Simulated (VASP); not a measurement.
# C (R-3m) in VASP: further runs, part 5 of 7

VASP 6.6.1.

### Step 52. Equation of state, LDA, 10.58 Å³/atom

File INCAR:

```
ADDGRID = F ; ALGO = Normal
EDIFF = 1E-6 ; ENCUT = 460
GGA = CA ; ISIF = 2
ISMEAR = 0 ; LASPH = T
LCHARG = F ; LREAL = Auto
LWAVE = F ; NELM = 100
PREC = Accurate ; SIGMA = 0.05
```

File KPOINTS:

```
k-points
0
Gamma
  5 5 5
```

File POSCAR:

```
C
1.0
    1.2207308004      0.7047892562      8.1989466027
   -1.2207308004      0.7047892562      8.1989466027
    0.0000000000     -1.4095785124      8.1989466027
C
4
Direct
    0.0871730800      0.0871730800      0.0871730800
    0.7538500600      0.7538500600      0.7538500600
    0.2461499400      0.2461499400      0.2461499400
    0.9128269200      0.9128269200      0.9128269200
```

Launch:

```
cat potpaw_LDA.64/C/POTCAR > POTCAR
mpirun -np 1 vasp_std > vasp.out
```

It took 79 s on 1 thread of Intel Xeon 6975P-C (Granite Rapids), shared host; peak memory 0.32 GiB.

These settings aren't checked as converged: the numbers below hold their error.

What came out:

* Free energy: -40.3429 eV
* Pressure: 1.5 GPa
* Largest force: 0.005 eV/Å
* Band gap on the k mesh: 2.50 eV, direct

Caveat: the k mesh is coarse (spacing up to 0.60 Å⁻¹), so the values aren't converged; the cutoff is under 1.25 times the usual one of these potentials, so pressure, stress and relaxed cells hold a basis-set (Pulay) error; an odd mesh through Γ misses points on the zone boundary, where band edges often lie.

### Step 53. Equation of state, LDA, 11.24 Å³/atom

INCAR is that of step 52.

KPOINTS is that of step 52.

File POSCAR:

```
C
1.0
    1.2453986748      0.7190312602      8.3646265256
   -1.2453986748      0.7190312602      8.3646265256
    0.0000000000     -1.4380625202      8.3646265256
C
4
Direct
    0.0871730800      0.0871730800      0.0871730800
    0.7538500600      0.7538500600      0.7538500600
    0.2461499400      0.2461499400      0.2461499400
    0.9128269200      0.9128269200      0.9128269200
```

Launch:

```
cat potpaw_LDA.64/C/POTCAR > POTCAR
mpirun -np 1 vasp_std > vasp.out
```

Run time: 75 s. Hardware: 1 thread of Intel Xeon 6975P-C (Granite Rapids), shared host; peak memory 0.32 GiB.

These settings aren't checked as converged: the numbers below hold their error.

What came out:

| Quantity | Value |
| --- | --- |
| Free energy | -40.2609 eV |
| Pressure | -11.4 GPa |
| Largest force | 0.005 eV/Å |
| Band gap on the k mesh | 2.41 eV, direct |

Caveat: the k mesh is coarse (spacing up to 0.58 Å⁻¹), so the values aren't converged; the cutoff is under 1.25 times the usual one of these potentials, so pressure, stress and relaxed cells hold a basis-set (Pulay) error; an odd mesh through Γ misses points on the zone boundary, where band edges often lie.

### Step 54. Equation of state, LDA, 10.58 Å³/atom

File INCAR:

```
ADDGRID = F ; ALGO = Normal
EDIFF = 0.01 ; ENCUT = 460
GGA = CA ; ISIF = 2
ISMEAR = 0 ; LASPH = T
LCHARG = F ; LREAL = F
LWAVE = F ; NELM = 100
PREC = Accurate ; SIGMA = 0.05
```

KPOINTS is that of step 53.

File POSCAR:

```
C
1.0
    1.2207308004      0.7047892562      8.1989466027
   -1.2207308004      0.7047892562      8.1989466027
    0.0000000000     -1.4095785124      8.1989466027
C
4
Direct
    0.0871730800      0.0871730800      0.0871730800
    0.7538500600      0.7538500600      0.7538500600
    0.2461499400      0.2461499400      0.2461499400
    0.9128269200      0.9128269200      0.9128269200
```

Potentials or basis: VASP PAW LDA potentials, release 64 (C).

Launch:

```
cat potpaw_LDA.64/C/POTCAR > POTCAR
mpirun -np 1 vasp_std > vasp.out
```

Wall time 18 s (1 thread of Intel Xeon 6975P-C (Granite Rapids), shared host); peak memory 0.32 GiB.

These settings aren't checked as converged: the numbers below hold their error.

What came out:

* Free energy: -40.3432 eV
* Pressure: 2.7 GPa
* Largest force: 0.015 eV/Å
* Band gap on the k mesh: 2.50 eV, direct

Caveat: the k mesh is coarse (spacing up to 0.60 Å⁻¹), so the values aren't converged; the cutoff is under 1.25 times the usual one of these potentials, so pressure, stress and relaxed cells hold a basis-set (Pulay) error; an odd mesh through Γ misses points on the zone boundary, where band edges often lie.

### Step 55. Equation of state, LDA, 11.24 Å³/atom

INCAR is that of step 54.

KPOINTS is that of step 54.

File POSCAR:

```
C
1.0
    1.2453986748      0.7190312602      8.3646265256
   -1.2453986748      0.7190312602      8.3646265256
    0.0000000000     -1.4380625202      8.3646265256
C
4
Direct
    0.0871730800      0.0871730800      0.0871730800
    0.7538500600      0.7538500600      0.7538500600
    0.2461499400      0.2461499400      0.2461499400
    0.9128269200      0.9128269200      0.9128269200
```

Launch:

```
cat potpaw_LDA.64/C/POTCAR > POTCAR
mpirun -np 1 vasp_std > vasp.out
```

Run time: 18 s. Hardware: 1 thread of Intel Xeon 6975P-C (Granite Rapids), shared host; peak memory 0.31 GiB.

These settings aren't checked as converged: the numbers below hold their error.

What came out:

| Item | Value |
| --- | --- |
| Free energy | -40.2612 eV |
| Pressure | -10.3 GPa |
| Largest force | 0.010 eV/Å |
| Band gap on the k mesh | 2.41 eV, direct |

Caveat: the k mesh is coarse (spacing up to 0.58 Å⁻¹), so the values aren't converged; the cutoff is under 1.25 times the usual one of these potentials, so pressure, stress and relaxed cells hold a basis-set (Pulay) error; an odd mesh through Γ misses points on the zone boundary, where band edges often lie.

### Step 56. Equation of state, LDA, 10.58 Å³/atom

INCAR, as its differences from that of step 55:

```diff
@@ -1,3 +1,3 @@
 ADDGRID = F ; ALGO = Normal
-EDIFF = 0.01 ; ENCUT = 460
+EDIFF = 0.001 ; ENCUT = 460
 GGA = CA ; ISIF = 2
```

KPOINTS is that of step 55.

File POSCAR:

```
C
1.0
    1.2207308004      0.7047892562      8.1989466027
   -1.2207308004      0.7047892562      8.1989466027
    0.0000000000     -1.4095785124      8.1989466027
C
4
Direct
    0.0871730800      0.0871730800      0.0871730800
    0.7538500600      0.7538500600      0.7538500600
    0.2461499400      0.2461499400      0.2461499400
    0.9128269200      0.9128269200      0.9128269200
```

Launch:

```
cat potpaw_LDA.64/C/POTCAR > POTCAR
mpirun -np 1 vasp_std > vasp.out
```

Run time: 19 s. Hardware: 1 thread of Intel Xeon 6975P-C (Granite Rapids), shared host; peak memory 0.31 GiB.

These settings aren't checked as converged: the numbers below hold their error.

Results:

* Free energy: -40.3425 eV
* Pressure: 2.1 GPa
* Largest force: 0.008 eV/Å
* Band gap on the k mesh: 2.50 eV, direct

Caveat: the k mesh is coarse (spacing up to 0.60 Å⁻¹), so the values aren't converged; the cutoff is under 1.25 times the usual one of these potentials, so pressure, stress and relaxed cells hold a basis-set (Pulay) error; an odd mesh through Γ misses points on the zone boundary, where band edges often lie.

### Step 57. Equation of state, LDA, 11.24 Å³/atom

INCAR is that of step 56.

KPOINTS is that of step 56.

File POSCAR:

```
C
1.0
    1.2453986748      0.7190312602      8.3646265256
   -1.2453986748      0.7190312602      8.3646265256
    0.0000000000     -1.4380625202      8.3646265256
C
4
Direct
    0.0871730800      0.0871730800      0.0871730800
    0.7538500600      0.7538500600      0.7538500600
    0.2461499400      0.2461499400      0.2461499400
    0.9128269200      0.9128269200      0.9128269200
```

Potentials or basis: VASP PAW LDA potentials, release 64 (C).

Launch:

```
cat potpaw_LDA.64/C/POTCAR > POTCAR
mpirun -np 1 vasp_std > vasp.out
```

Wall time 20 s (1 thread of Intel Xeon 6975P-C (Granite Rapids), shared host); peak memory 0.3 GiB.

These settings aren't checked as converged: the numbers below hold their error.

Results:

| Quantity | Value |
| --- | --- |
| Free energy | -40.2605 eV |
| Pressure | -10.9 GPa |
| Largest force | 0.006 eV/Å |
| Band gap on the k mesh | 2.41 eV, direct |

Caveat: the k mesh is coarse (spacing up to 0.58 Å⁻¹), so the values aren't converged; the cutoff is under 1.25 times the usual one of these potentials, so pressure, stress and relaxed cells hold a basis-set (Pulay) error; an odd mesh through Γ misses points on the zone boundary, where band edges often lie.

### Step 58. Equation of state, LDA, 10.58 Å³/atom

INCAR, as its differences from that of step 57:

```diff
@@ -1,3 +1,3 @@
 ADDGRID = F ; ALGO = Normal
-EDIFF = 0.001 ; ENCUT = 460
+EDIFF = 1E-4 ; ENCUT = 460
 GGA = CA ; ISIF = 2
```

KPOINTS is that of step 57.

File POSCAR:

```
C
1.0
    1.2207308004      0.7047892562      8.1989466027
   -1.2207308004      0.7047892562      8.1989466027
    0.0000000000     -1.4095785124      8.1989466027
C
4
Direct
    0.0871730800      0.0871730800      0.0871730800
    0.7538500600      0.7538500600      0.7538500600
    0.2461499400      0.2461499400      0.2461499400
    0.9128269200      0.9128269200      0.9128269200
```

Launch:

```
cat potpaw_LDA.64/C/POTCAR > POTCAR
mpirun -np 1 vasp_std > vasp.out
```

Run time: 24 s. Hardware: 1 thread of Intel Xeon 6975P-C (Granite Rapids), shared host; peak memory 0.31 GiB.

These settings aren't checked as converged: the numbers below hold their error.

Results:

```yaml
Free_energy: -40.3426 eV
Pressure: 1.5 GPa
Largest_force: 0.006 eV/Å
Band_gap_on_the_k_mesh: 2.50 eV, direct
```

Caveat: the k mesh is coarse (spacing up to 0.60 Å⁻¹), so the values aren't converged; the cutoff is under 1.25 times the usual one of these potentials, so pressure, stress and relaxed cells hold a basis-set (Pulay) error; an odd mesh through Γ misses points on the zone boundary, where band edges often lie.

### Step 59. Equation of state, LDA, 11.24 Å³/atom

INCAR is that of step 58.

KPOINTS is that of step 58.

File POSCAR:

```
C
1.0
    1.2453986748      0.7190312602      8.3646265256
   -1.2453986748      0.7190312602      8.3646265256
    0.0000000000     -1.4380625202      8.3646265256
C
4
Direct
    0.0871730800      0.0871730800      0.0871730800
    0.7538500600      0.7538500600      0.7538500600
    0.2461499400      0.2461499400      0.2461499400
    0.9128269200      0.9128269200      0.9128269200
```

Launch:

```
cat potpaw_LDA.64/C/POTCAR > POTCAR
mpirun -np 1 vasp_std > vasp.out
```

It took 21 s on 1 thread of Intel Xeon 6975P-C (Granite Rapids), shared host; peak memory 0.31 GiB.

These settings aren't checked as converged: the numbers below hold their error.

What came out:

* Free energy: -40.2606 eV
* Pressure: -11.4 GPa
* Largest force: 0.007 eV/Å
* Band gap on the k mesh: 2.41 eV, direct

Caveat: the k mesh is coarse (spacing up to 0.58 Å⁻¹), so the values aren't converged; the cutoff is under 1.25 times the usual one of these potentials, so pressure, stress and relaxed cells hold a basis-set (Pulay) error; an odd mesh through Γ misses points on the zone boundary, where band edges often lie.

### Step 60. Equation of state, LDA, 10.58 Å³/atom

INCAR, as its differences from that of step 59:

```diff
@@ -1,3 +1,3 @@
 ADDGRID = F ; ALGO = Normal
-EDIFF = 1E-4 ; ENCUT = 460
+EDIFF = 1E-5 ; ENCUT = 460
 GGA = CA ; ISIF = 2
```

KPOINTS is that of step 59.

File POSCAR:

```
C
1.0
    1.2207308004      0.7047892562      8.1989466027
   -1.2207308004      0.7047892562      8.1989466027
    0.0000000000     -1.4095785124      8.1989466027
C
4
Direct
    0.0871730800      0.0871730800      0.0871730800
    0.7538500600      0.7538500600      0.7538500600
    0.2461499400      0.2461499400      0.2461499400
    0.9128269200      0.9128269200      0.9128269200
```

Potentials or basis: VASP PAW LDA potentials, release 64 (C).

Launch:

```
cat potpaw_LDA.64/C/POTCAR > POTCAR
mpirun -np 1 vasp_std > vasp.out
```

It took 24 s on 1 thread of Intel Xeon 6975P-C (Granite Rapids), shared host; peak memory 0.32 GiB.

These settings aren't checked as converged: the numbers below hold their error.

Results:

```
Free energy            : -40.3426 eV
Pressure               : 1.5 GPa
Largest force          : 0.005 eV/Å
Band gap on the k mesh : 2.50 eV, direct
```

Caveat: the k mesh is coarse (spacing up to 0.60 Å⁻¹), so the values aren't converged; the cutoff is under 1.25 times the usual one of these potentials, so pressure, stress and relaxed cells hold a basis-set (Pulay) error; an odd mesh through Γ misses points on the zone boundary, where band edges often lie.

### Step 61. Equation of state, LDA, 11.24 Å³/atom

INCAR is that of step 60.

KPOINTS is that of step 60.

File POSCAR:

```
C
1.0
    1.2453986748      0.7190312602      8.3646265256
   -1.2453986748      0.7190312602      8.3646265256
    0.0000000000     -1.4380625202      8.3646265256
C
4
Direct
    0.0871730800      0.0871730800      0.0871730800
    0.7538500600      0.7538500600      0.7538500600
    0.2461499400      0.2461499400      0.2461499400
    0.9128269200      0.9128269200      0.9128269200
```

Launch:

```
cat potpaw_LDA.64/C/POTCAR > POTCAR
mpirun -np 1 vasp_std > vasp.out
```

It took 25 s on 1 thread of Intel Xeon 6975P-C (Granite Rapids), shared host; peak memory 0.31 GiB.

These settings aren't checked as converged: the numbers below hold their error.

Results:

```yaml
Free_energy: -40.2606 eV
Pressure: -11.5 GPa
Largest_force: 0.005 eV/Å
Band_gap_on_the_k_mesh: 2.41 eV, direct
```

Caveat: the k mesh is coarse (spacing up to 0.58 Å⁻¹), so the values aren't converged; the cutoff is under 1.25 times the usual one of these potentials, so pressure, stress and relaxed cells hold a basis-set (Pulay) error; an odd mesh through Γ misses points on the zone boundary, where band edges often lie.

### Step 62. Equation of state, LDA, 10.58 Å³/atom

File INCAR:

```
ADDGRID = T ; ALGO = Normal
EDIFF = 1E-6 ; ENCUT = 460
GGA = CA ; ISIF = 2
ISMEAR = 0 ; LASPH = T
LCHARG = F ; LREAL = F
LWAVE = F ; NELM = 100
PREC = Accurate ; SIGMA = 0.05
```

KPOINTS is that of step 61.

File POSCAR:

```
C
1.0
    1.2207308004      0.7047892562      8.1989466027
   -1.2207308004      0.7047892562      8.1989466027
    0.0000000000     -1.4095785124      8.1989466027
C
4
Direct
    0.0871730800      0.0871730800      0.0871730800
    0.7538500600      0.7538500600      0.7538500600
    0.2461499400      0.2461499400      0.2461499400
    0.9128269200      0.9128269200      0.9128269200
```

Launch:

```
cat potpaw_LDA.64/C/POTCAR > POTCAR
mpirun -np 1 vasp_std > vasp.out
```

Wall time 42 s (1 thread of Intel Xeon 6975P-C (Granite Rapids), shared host); peak memory 0.63 GiB.

The run converged, but some of its settings lie outside the range that counts as converged, so its numbers aren't taken as properties of the crystal.

What came out:

```
Free energy            : -40.3426 eV
Pressure               : 1.5 GPa
Largest force          : 0.005 eV/Å
Band gap on the k mesh : 2.50 eV, direct
```

Caveat: the k mesh is coarse (spacing up to 0.60 Å⁻¹), so the values aren't converged; the cutoff is under 1.25 times the usual one of these potentials, so pressure, stress and relaxed cells hold a basis-set (Pulay) error; an odd mesh through Γ misses points on the zone boundary, where band edges often lie.

### Step 63. Equation of state, LDA, 11.24 Å³/atom

INCAR is that of step 62.

KPOINTS is that of step 62.

File POSCAR:

```
C
1.0
    1.2453986748      0.7190312602      8.3646265256
   -1.2453986748      0.7190312602      8.3646265256
    0.0000000000     -1.4380625202      8.3646265256
C
4
Direct
    0.0871730800      0.0871730800      0.0871730800
    0.7538500600      0.7538500600      0.7538500600
    0.2461499400      0.2461499400      0.2461499400
    0.9128269200      0.9128269200      0.9128269200
```

Potentials or basis: VASP PAW LDA potentials, release 64 (C).

Launch:

```
cat potpaw_LDA.64/C/POTCAR > POTCAR
mpirun -np 1 vasp_std > vasp.out
```

It took 42 s on 1 thread of Intel Xeon 6975P-C (Granite Rapids), shared host; peak memory 0.63 GiB.

The run converged, but some of its settings lie outside the range that counts as converged, so its numbers aren't taken as properties of the crystal.

Results:

| Quantity | Value |
| --- | --- |
| Free energy | -40.2606 eV |
| Pressure | -11.4 GPa |
| Largest force | 0.005 eV/Å |
| Band gap on the k mesh | 2.41 eV, direct |

Caveat: the k mesh is coarse (spacing up to 0.58 Å⁻¹), so the values aren't converged; the cutoff is under 1.25 times the usual one of these potentials, so pressure, stress and relaxed cells hold a basis-set (Pulay) error; an odd mesh through Γ misses points on the zone boundary, where band edges often lie.

### Step 64. Equation of state, LDA, 10.58 Å³/atom

File INCAR:

```
ADDGRID = F ; ALGO = Normal
EDIFF = 1E-6 ; ENCUT = 460
GGA = CA ; ISIF = 2
ISMEAR = 0 ; LASPH = F
LCHARG = F ; LREAL = F
LWAVE = F ; NELM = 100
PREC = Accurate ; SIGMA = 0.05
```

KPOINTS is that of step 63.

File POSCAR:

```
C
1.0
    1.2207308004      0.7047892562      8.1989466027
   -1.2207308004      0.7047892562      8.1989466027
    0.0000000000     -1.4095785124      8.1989466027
C
4
Direct
    0.0871730800      0.0871730800      0.0871730800
    0.7538500600      0.7538500600      0.7538500600
    0.2461499400      0.2461499400      0.2461499400
    0.9128269200      0.9128269200      0.9128269200
```

Launch:

```
cat potpaw_LDA.64/C/POTCAR > POTCAR
mpirun -np 1 vasp_std > vasp.out
```

Wall time 27 s (1 thread of Intel Xeon 6975P-C (Granite Rapids), shared host); peak memory 0.32 GiB.

The run converged, but some of its settings lie outside the range that counts as converged, so its numbers aren't taken as properties of the crystal.

Results:

* Free energy: -40.3427 eV
* Pressure: 1.5 GPa
* Largest force: 0.005 eV/Å
* Band gap on the k mesh: 2.50 eV, direct

Caveat: the k mesh is coarse (spacing up to 0.60 Å⁻¹), so the values aren't converged; the cutoff is under 1.25 times the usual one of these potentials, so pressure, stress and relaxed cells hold a basis-set (Pulay) error; an odd mesh through Γ misses points on the zone boundary, where band edges often lie.

### Step 65. Equation of state, LDA, 11.24 Å³/atom

INCAR is that of step 64.

KPOINTS is that of step 64.

File POSCAR:

```
C
1.0
    1.2453986748      0.7190312602      8.3646265256
   -1.2453986748      0.7190312602      8.3646265256
    0.0000000000     -1.4380625202      8.3646265256
C
4
Direct
    0.0871730800      0.0871730800      0.0871730800
    0.7538500600      0.7538500600      0.7538500600
    0.2461499400      0.2461499400      0.2461499400
    0.9128269200      0.9128269200      0.9128269200
```

Launch:

```
cat potpaw_LDA.64/C/POTCAR > POTCAR
mpirun -np 1 vasp_std > vasp.out
```

Run time: 27 s. Hardware: 1 thread of Intel Xeon 6975P-C (Granite Rapids), shared host; peak memory 0.31 GiB.

These settings aren't checked as converged: the numbers below hold their error.

What came out:

```yaml
Free_energy: -40.2607 eV
Pressure: -11.4 GPa
Largest_force: 0.005 eV/Å
Band_gap_on_the_k_mesh: 2.41 eV, direct
```

Caveat: the k mesh is coarse (spacing up to 0.58 Å⁻¹), so the values aren't converged; the cutoff is under 1.25 times the usual one of these potentials, so pressure, stress and relaxed cells hold a basis-set (Pulay) error; an odd mesh through Γ misses points on the zone boundary, where band edges often lie.

### Step 66. Equation of state, LDA, 10.58 Å³/atom

File INCAR:

```
ADDGRID = F ; ALGO = Normal
EDIFF = 1E-4 ; ENCUT = 460
GGA = CA ; ISIF = 2
ISMEAR = 0 ; LASPH = T
LCHARG = F ; LREAL = Auto
LWAVE = F ; NELM = 100
PREC = Normal ; SIGMA = 0.05
```

KPOINTS is that of step 65.

File POSCAR:

```
C
1.0
    1.2207308004      0.7047892562      8.1989466027
   -1.2207308004      0.7047892562      8.1989466027
    0.0000000000     -1.4095785124      8.1989466027
C
4
Direct
    0.0871730800      0.0871730800      0.0871730800
    0.7538500600      0.7538500600      0.7538500600
    0.2461499400      0.2461499400      0.2461499400
    0.9128269200      0.9128269200      0.9128269200
```

Potentials or basis: VASP PAW LDA potentials, release 64 (C).

Launch:

```
cat potpaw_LDA.64/C/POTCAR > POTCAR
mpirun -np 1 vasp_std > vasp.out
```

Run time: 24 s. Hardware: 1 thread of Intel Xeon 6975P-C (Granite Rapids), shared host; peak memory 0.22 GiB.

These settings aren't checked as converged: the numbers below hold their error.

Results:

```
Free energy            : -40.3446 eV
Pressure               : 1.5 GPa
Largest force          : 0.007 eV/Å
Band gap on the k mesh : 2.50 eV, direct
```

Caveat: the k mesh is coarse (spacing up to 0.60 Å⁻¹), so the values aren't converged; the cutoff is under 1.25 times the usual one of these potentials, so pressure, stress and relaxed cells hold a basis-set (Pulay) error; an odd mesh through Γ misses points on the zone boundary, where band edges often lie.

### Step 67. Equation of state, LDA, 11.24 Å³/atom

INCAR is that of step 66.

KPOINTS is that of step 66.

File POSCAR:

```
C
1.0
    1.2453986748      0.7190312602      8.3646265256
   -1.2453986748      0.7190312602      8.3646265256
    0.0000000000     -1.4380625202      8.3646265256
C
4
Direct
    0.0871730800      0.0871730800      0.0871730800
    0.7538500600      0.7538500600      0.7538500600
    0.2461499400      0.2461499400      0.2461499400
    0.9128269200      0.9128269200      0.9128269200
```

Launch:

```
cat potpaw_LDA.64/C/POTCAR > POTCAR
mpirun -np 1 vasp_std > vasp.out
```

It took 23 s on 1 thread of Intel Xeon 6975P-C (Granite Rapids), shared host; peak memory 0.22 GiB.

The run converged, but some of its settings lie outside the range that counts as converged, so its numbers aren't taken as properties of the crystal.

What came out:

* Free energy: -40.2624 eV
* Pressure: -11.4 GPa
* Largest force: 0.007 eV/Å
* Band gap on the k mesh: 2.41 eV, direct

Caveat: the k mesh is coarse (spacing up to 0.58 Å⁻¹), so the values aren't converged; the cutoff is under 1.25 times the usual one of these potentials, so pressure, stress and relaxed cells hold a basis-set (Pulay) error; an odd mesh through Γ misses points on the zone boundary, where band edges often lie.

[end of part 5 of 7]
